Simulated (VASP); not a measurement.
A run of VASP 6.6.1 is set up as follows.

INCAR

```
SYSTEM = LiNbO3
PREC = Accurate ; ENCUT = 520
EDIFF = 1E-7 ; ISMEAR = 0
SIGMA = 0.05 ; LREAL = .False.
LASPH = .True. ; NELM = 100
ALGO = Normal ; ISIF = 2
LWAVE = .False. ; LCHARG = .True.
LELF = .True. ; LVHAR = .True.
NBANDS = 45
```

KPOINTS

```
Automatic mesh
0
Gamma
  6 6 6
  0 0 0
```

File POSCAR:

```
LiNbO3
1.0
    2.5620337041      1.4791908488      4.5184286557
   -2.5620337041      1.4791908488      4.5184286557
    0.0000000000     -2.9583816974      4.5184286558
Li Nb O
2 2 6
Direct
    0.2524255249      0.2524255249      0.2451489503
    0.7524255249      0.7524255249      0.7451489503
    0.0015296965     -0.0015010482     -0.0000286483
    0.4984989518      0.5015296965      0.4999713517
    0.1350600894      0.3841917742      0.7436206746
    0.7531896627      0.1114832453      0.3788908228
    0.3606149301      0.7531896627      0.1297591380
    0.8841917742      0.6350600894      0.2436206746
    0.2531896627      0.8606149301      0.6297591380
    0.6114832453      0.2531896627      0.8788908228
```

Potentials or basis: VASP PAW LDA potentials, release 64 (Li_sv, Nb_sv, O).

Launch:

```bash
$ cat potpaw_LDA.64/Li_sv/POTCAR potpaw_LDA.64/Nb_sv/POTCAR potpaw_LDA.64/O/POTCAR > POTCAR
$ mpirun -np 1 vasp_std > vasp.out
```

Problem. Estimate the band gap on the k mesh.

Solution. 2.63 eV (least direct gap 2.72 eV).

Problem. What does it give for the largest force?

Solution. 1.335 eV/Å.

Forces on the atoms (eV/Å):
```
Li  -0.019 -0.170  0.001
Li   0.019 -0.170  0.001
Nb  -0.807  0.075  0.011
Nb   0.807  0.075  0.011
O   -0.116 -0.851 -1.023
O   -0.720  0.460  0.454
O    0.798  0.487  0.556
O    0.116 -0.851 -1.023
O   -0.798  0.487  0.556
O    0.720  0.460  0.454
```

Caveat: the cell differs from its parent crystal (atoms displaced along a vibrational mode); forces of over 1 eV/Å act on the atoms, so gaps and moduli don't describe the material at rest. A k mesh can miss the band edges.

Run time: the LDA single point behind this (10 atoms in its input) took 9.9 min (wall time) on one MPI rank of Intel Xeon Platinum 8488C (Sapphire Rapids). The host was shared with other jobs.
